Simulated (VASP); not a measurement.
# Zr3Ag (P4/mmm) in VASP: single point with r2SCAN

Aim: the single point of Zr3Ag with r2SCAN.

All numbers are computed with VASP 6.6.1; they aren't measurements. Logs are shortened: lines on timing, memory, paths and dates and some standing lists are left out, and cuts for length are marked.

**1. The structure**

The structure is tetragonal, space group P4/mmm (No. 123). The conventional cell has a = 4.566 Å, b = 4.566 Å, c = 3.986 Å, α = 90.00°, β = 90.00°, γ = 90.00°. Zr (site symmetry 4/mmm) has 8 Zr at 3.03 Å and 4 Ag at 3.23 Å as nearest neighbours. Zr (site symmetry mmm) has 8 Zr at 3.03 to 3.23 Å and 4 Ag at 3.03 Å as nearest neighbours. Ag (site symmetry 4/mmm) is surrounded by 12 Zr at 3.03 to 3.23 Å.

**2. Single point, r2SCAN**

The input, POSCAR:

```
Zr3Ag
1.0
    4.5660000000      0.0000000000      0.0000000000
    0.0000000000      4.5660000000      0.0000000000
    0.0000000000      0.0000000000      3.9860000000
Zr Ag
3 1
Direct
    0.5000000000      0.5000000000      0.0000000000
    0.0000000000      0.5000000000      0.5000000000
    0.5000000000      0.0000000000      0.5000000000
    0.0000000000      0.0000000000      0.0000000000
```

The input, INCAR.step1:

```
  PREC = Accurate
  ENCUT = 520
  ISMEAR = 0
  SIGMA = 0.1
  LREAL = False
  LASPH = True
  NELM = 100
  NBANDS = 32
  GGA = PE
  ALGO = Normal
  EDIFF = 1E-4
  LWAVE = True
  LCHARG = False
```

The input, INCAR.step2:

```
  PREC = Accurate
  ENCUT = 520
  EDIFF = 1E-6
  ISMEAR = 0
  SIGMA = 0.1
  LREAL = False
  LASPH = True
  NELM = 100
  ALGO = Normal
  ISIF = 2
  LWAVE = False
  LCHARG = True
  METAGGA = R2SCAN
  LMIXTAU = True
  LELF = True
  LVHAR = True
  NBANDS = 32
  ISTART = 1
```

The input, KPOINTS:

```
regular mesh
0
Gamma
  4 4 4
```

Potentials or basis: VASP PAW PBE potentials, release 64 (Zr_sv, Ag).

Run with:

```bash
> cat potpaw_PBE.64/Zr_sv/POTCAR potpaw_PBE.64/Ag/POTCAR > POTCAR
> cp INCAR.step1 INCAR
> mpirun -np 1 vasp_std > vasp.out
> cp INCAR.step2 INCAR
> mpirun -np 1 vasp_std > vasp.out
```

OUTCAR:

```text
PREC = Accurate
   ENCUT = 520
   EDIFF = 1E-6
   ISMEAR = 0
   LREAL = False
   LASPH = True
   NELM = 100
   ISIF = 2
   METAGGA = R2SCAN
   ISTART = 1

 ion  position               nearest neighbor table
   1  0.500  0.500  0.000-   2 3.03   3 3.03   2 3.03   3 3.03   3 3.03   3 3.03   2 3.03   2 3.03
                             4 3.23   4 3.23   4 3.23   4 3.23
   2  0.000  0.500  0.500-   1 3.03   4 3.03   1 3.03   4 3.03   4 3.03   4 3.03   1 3.03   1 3.03
                             3 3.23   3 3.23   3 3.23   3 3.23
   3  0.500  0.000  0.500-   1 3.03   4 3.03   1 3.03   4 3.03   1 3.03   1 3.03   4 3.03   4 3.03
                             2 3.23   2 3.23   2 3.23   2 3.23
   4  0.000  0.000  0.000-   2 3.03   3 3.03   2 3.03   3 3.03   2 3.03   2 3.03   3 3.03   3 3.03
                             1 3.23   1 3.23   1 3.23   1 3.23

  LATTYP: Found a simple tetragonal cell.
 ALAT       =     4.5660000000
 C/A-ratio  =     0.8729741568

  Lattice vectors:

 A1 = (   4.5660000000,   0.0000000000,   0.0000000000)
 A2 = (   0.0000000000,   4.5660000000,   0.0000000000)
 A3 = (   0.0000000000,   0.0000000000,   3.9860000000)

Analysis of symmetry for initial positions (statically):
=====================================================================
 Subroutine PRICEL returns:
 Original cell was already a primitive cell.

 Routine SETGRP: Setting up the symmetry group for a
 simple tetragonal supercell.

 Subroutine GETGRP returns: Found 16 space group operations
 (whereof 16 operations were pure point group operations)
 out of a pool of 16 trial point group operations.

The static configuration has the point symmetry D_4h.

Analysis of symmetry for dynamics (positions and initial velocities):
=====================================================================
 Subroutine PRICEL returns:
 Original cell was already a primitive cell.

 Routine SETGRP: Setting up the symmetry group for a
 simple tetragonal supercell.

 Subroutine GETGRP returns: Found 16 space group operations
 (whereof 16 operations were pure point group operations)
 out of a pool of 16 trial point group operations.

The dynamic configuration has the point symmetry D_4h.

 Subroutine INISYM returns: Found 16 space group operations
 (whereof 16 operations are pure point group operations),
 and found     1 'primitive' translations

----------------------------------------------------------------------------------------

                                     Primitive cell

  volume of cell :      83.1015

  direct lattice vectors                    reciprocal lattice vectors
     4.566000000  0.000000000  0.000000000     0.219010074  0.000000000  0.000000000
     0.000000000  4.566000000  0.000000000     0.000000000  0.219010074  0.000000000
     0.000000000  0.000000000  3.986000000     0.000000000  0.000000000  0.250878073

  length of vectors
     4.566000000  4.566000000  3.986000000     0.219010074  0.219010074  0.250878073

  position of ions in fractional coordinates (direct lattice)
     0.500000000  0.500000000  0.000000000
     0.000000000  0.500000000  0.500000000
     0.500000000  0.000000000  0.500000000
     0.000000000  0.000000000  0.000000000

  ion indices of the primitive-cell ions
   primitive index   ion index
                 1           1
                 2           2
                 3           3
                 4           4

----------------------------------------------------------------------------------------

 KPOINTS: regular mesh

Automatic generation of k-mesh.
 Grid dimensions read from file:
 generate k-points for:    4    4    4

 Generating k-lattice:

  Cartesian coordinates                     Fractional coordinates (reciprocal lattice)
     0.054752519  0.000000000  0.000000000     0.250000000  0.000000000  0.000000000
     0.000000000  0.054752519  0.000000000     0.000000000  0.250000000  0.000000000
     0.000000000  0.000000000  0.062719518     0.000000000  0.000000000  0.250000000

  Length of vectors
     0.054752519  0.054752519  0.062719518

  Shift w.r.t. Gamma in fractional coordinates (k-lattice)
     0.000000000  0.000000000  0.000000000

 Subroutine IBZKPT returns following result:
 ===========================================

 Found     18 irreducible k-points:

 Following reciprocal coordinates:
            Coordinates               Weight
  0.000000  0.000000  0.000000      1.000000
  0.250000  0.000000  0.000000      4.000000
  0.500000  0.000000  0.000000      2.000000
  0.250000  0.250000  0.000000      4.000000
  0.500000  0.250000  0.000000      4.000000
  0.500000  0.500000  0.000000      1.000000
[... 10 lines left out ...]
  0.500000  0.250000  0.500000      4.000000
  0.500000  0.500000  0.500000      1.000000
   k-points           NKPTS =     18   k-points in BZ     NKDIM =     18   number of bands    NBANDS=     32
   number of dos      NEDOS =    301   number of ions     NIONS =      4
   total plane-waves  NPLWV =  38880
   dimension x,y,z NGX =    36 NGY =   36 NGZ =   30
   dimension x,y,z NGXF=    72 NGYF=   72 NGZF=   60
   ions per type =               3   1
   NGX,Y,Z   is equivalent  to a cutoff of  13.11, 13.11, 12.51 a.u.
   NGXF,Y,Z  is equivalent  to a cutoff of  26.21, 26.21, 25.02 a.u.
 SYSTEM =  unknown system
   PREC   = accura    normal or accurate (medium, high low for compatibility)
   ISTART =      1    job   : 0-new  1-cont  2-samecut
   ICHARG =      0    charge: 1-file 2-atom 10-const
   ISPIN  =      1    spin polarized calculation?
   LNONCOLLINEAR =      F non collinear calculations
   LSORBIT =      F    spin-orbit coupling
   LASPH  =      T    aspherical Exc in radial PAW
   ENCUT  =  520.0 eV  38.22 Ry    6.18 a.u.   8.49  8.49  7.41*2*pi/ulx,y,z
   NELM   =    100;   NELMIN=  2; NELMDL=  0     # of ELM steps
   EDIFF  = 0.1E-05   stopping-criterion for ELM
   LREAL  =      F    real-space projection
   EDIFFG = 0.1E-04   stopping-criterion for IOM
   NSW    =      0    number of steps for IOM
   IBRION =     -1    ionic relax: 0-MD 1-quasi-New 2-CG
   NFREE  =      0    steps in history (QN), initial steepest desc. (CG)
   ISIF   =      2    stress and relaxation
   ISYM   =      2    0-nonsym 1-usesym 2-fastsym
   POTIM  = 0.5000    time-step for ionic-motion
   TEBEG  =    0.0;   TEEND  =   0.0 temperature during run
   PSTRESS=    0.0 pullay stress
   NELECT =      47.0000    total number of electrons
   NUPDOWN=      -1.0000    fix difference up-down
   EMIN   =  10.00;   EMAX   =-10.00  energy-range for DOS
   EFERMI =   0.00;   METHOD = LEGACY
   ISMEAR =     0;   SIGMA  =   0.10  broadening in eV -4-tet -1-fermi 0-gaus
   EFERMI_NEDOS =   21; number of points for ismear=-14 and -15
   IALGO  =     38    algorithm
   IMIX   =      4    mixing-type and parameters
     AMIX     =   0.40;   BMIX     =  1.00
     AMIX_MAG =   1.60;   BMIX_MAG =  1.00
  volume/ion in A,a.u.               =      20.78       140.20
  Fermi-wavevector in a.u.,A,eV,Ry     =   1.353852  2.558409 24.938313  1.832914
  Thomas-Fermi vector in A             =   2.481072
   LORBIT       =      0    0 simple, 1 ext, 2 COOP (PROOUT), +10 PAW based schemes
   METAGGA = R2SCAN    functional components
   LHFCALC =     F    Hartree Fock is set to
   AEXX    =    0.0000 exact exchange contribution
   IVDW    =     0    specifies the selected vdW correction
   LEPSILON=     F    determine dielectric tensor
   LRPA    =     F    only Hartree local field effects (RPA)
 non-spin polarized calculation
 Gauss-broadening in eV      SIGMA  =   0.10
  energy-cutoff  :      520.00
  volume of cell :       83.10
 maximum number of plane-waves:      2260
 NGX is ok and might be reduce to    36
   NGX = 17   NGY = 17   NGZ = 15

 number of electron      46.9999996 magnetization

 Free energy of the ion-electron system (eV)
  ---------------------------------------------------
  ext. energy  EPLUGINS =         0.00000000
  ---------------------------------------------------
  free energy    TOTEN  =       -89.21592525 eV

  energy without entropy =      -89.18364667  energy(sigma->0) =      -89.19978596

 E-fermi :   9.2618     XC(G=0): -12.4601

 val. band max:        9.2385022361   @ k =   0.5000   0.0000   0.2500
 cond. band min:       9.2814552372   @ k =   0.5000   0.2500   0.0000
 fundamental gap:      0.0429530011
 Fermi energy:         9.2617801595

 k-point     1 :       0.0000    0.0000    0.0000
  band No.  band energies     occupation
      1     -41.0788      2.00000
      2     -40.9396      2.00000
      3     -40.6271      2.00000
      4     -18.8251      2.00000
      5     -18.8251      2.00000
      6     -18.6895      2.00000
[... 24 lines left out ...]
     31      13.6698      0.00000
     32      14.6304      0.00000

 k-point     2 :       0.2500    0.0000    0.0000
  band No.  band energies     occupation
      1     -41.0553      2.00000
      2     -40.9543      2.00000
      3     -40.6364      2.00000
      4     -18.7709      2.00000
      5     -18.7002      2.00000
      6     -18.6265      2.00000
[... 24 lines left out ...]
     31      13.7131      0.00000
     32      13.7705      0.00000

 k-point     3 :       0.5000    0.0000    0.0000
  band No.  band energies     occupation
      1     -41.0135      2.00000
      2     -40.9871      2.00000
      3     -40.6458      2.00000
      4     -18.6973      2.00000
      5     -18.5393      2.00000
      6     -18.4490      2.00000
[... 24 lines left out ...]
     31      12.3461      0.00000
     32      12.7535      0.00000

 k-point     4 :       0.2500    0.2500    0.0000
  band No.  band energies     occupation
      1     -41.0356      2.00000
      2     -40.9631      2.00000
      3     -40.6476      2.00000
      4     -18.7608      2.00000
      5     -18.5604      2.00000
      6     -18.5545      2.00000
[... 444 lines left out ...]
     31      12.9798      0.00000
     32      13.1080      0.00000

 k-point    17 :       0.5000    0.2500    0.5000
  band No.  band energies     occupation
      1     -40.9835      2.00000
      2     -40.9833      2.00000
      3     -40.6698      2.00000
      4     -18.9458      2.00000
      5     -18.7638      2.00000
      6     -18.6341      2.00000
[... 24 lines left out ...]
     31      13.2103      0.00000
     32      13.3129      0.00000

 k-point    18 :       0.5000    0.5000    0.5000
  band No.  band energies     occupation
      1     -40.9831      2.00000
      2     -40.9831      2.00000
      3     -40.6695      2.00000
      4     -19.0832      2.00000
      5     -18.7603      2.00000
      6     -18.7603      2.00000
[... 24 lines left out ...]
     31      12.8359      0.00000
     32      13.0050      0.00000

------------------------ aborting loop because EDIFF is reached ----------------------------------------

  FORCE on cell =-STRESS in cart. coord.  units (eV):
  Direction    XX          YY          ZZ          XY          YZ          ZX
  --------------------------------------------------------------------------------------
  -------------------------------------------------------------------------------------
  Total        0.8461224      0.8461224      2.5151892      0.0000000      0.0000000      0.0000000
  in kB       16.3130309     16.3130309     48.4922269      0.0000000      0.0000000      0.0000000
  external PRESSURE =      27.0394295 kB  Pullay stress =       0.0000000 kB

 VOLUME and BASIS-vectors are now :
 -----------------------------------------------------------------------------
  energy-cutoff  :      520.00
  volume of cell :       83.10
      direct lattice vectors                 reciprocal lattice vectors
     4.566000000  0.000000000  0.000000000     0.219010074  0.000000000  0.000000000
     0.000000000  4.566000000  0.000000000     0.000000000  0.219010074  0.000000000
     0.000000000  0.000000000  3.986000000     0.000000000  0.000000000  0.250878073

 POSITION                                       TOTAL-FORCE (eV/Angst)
 -----------------------------------------------------------------------------------
      2.28300      2.28300      0.00000         0.000000      0.000000      0.000000
      0.00000      2.28300      1.99300         0.000000      0.000000      0.000000
      2.28300      0.00000      1.99300         0.000000      0.000000      0.000000
      0.00000      0.00000      0.00000         0.000000      0.000000      0.000000
 -----------------------------------------------------------------------------------
    total drift:                                0.000000      0.000000      0.000000

  FREE ENERGIE OF THE ION-ELECTRON SYSTEM (eV)
  ---------------------------------------------------
  free  energy   TOTEN  =       -89.2159252521 eV

  energy  without entropy=      -89.1836466733  energy(sigma->0) =      -89.19978596
```

Wall time 2.8 min (1 thread of Intel Xeon Platinum 8559C (Emerald Rapids), shared host); peak memory 0.22 GiB.

What came out:

| Quantity | Value |
| --- | --- |
| Free energy | -89.2159 eV |
| Pressure | 2.7 GPa |
| Band gap on the k mesh | none (metal or under the smearing width) |

Caveat: the k mesh is coarse (spacing up to 0.39 Å⁻¹), so the values aren't converged; the PAW data sets were made with another functional, which shifts forces and pressure a little.
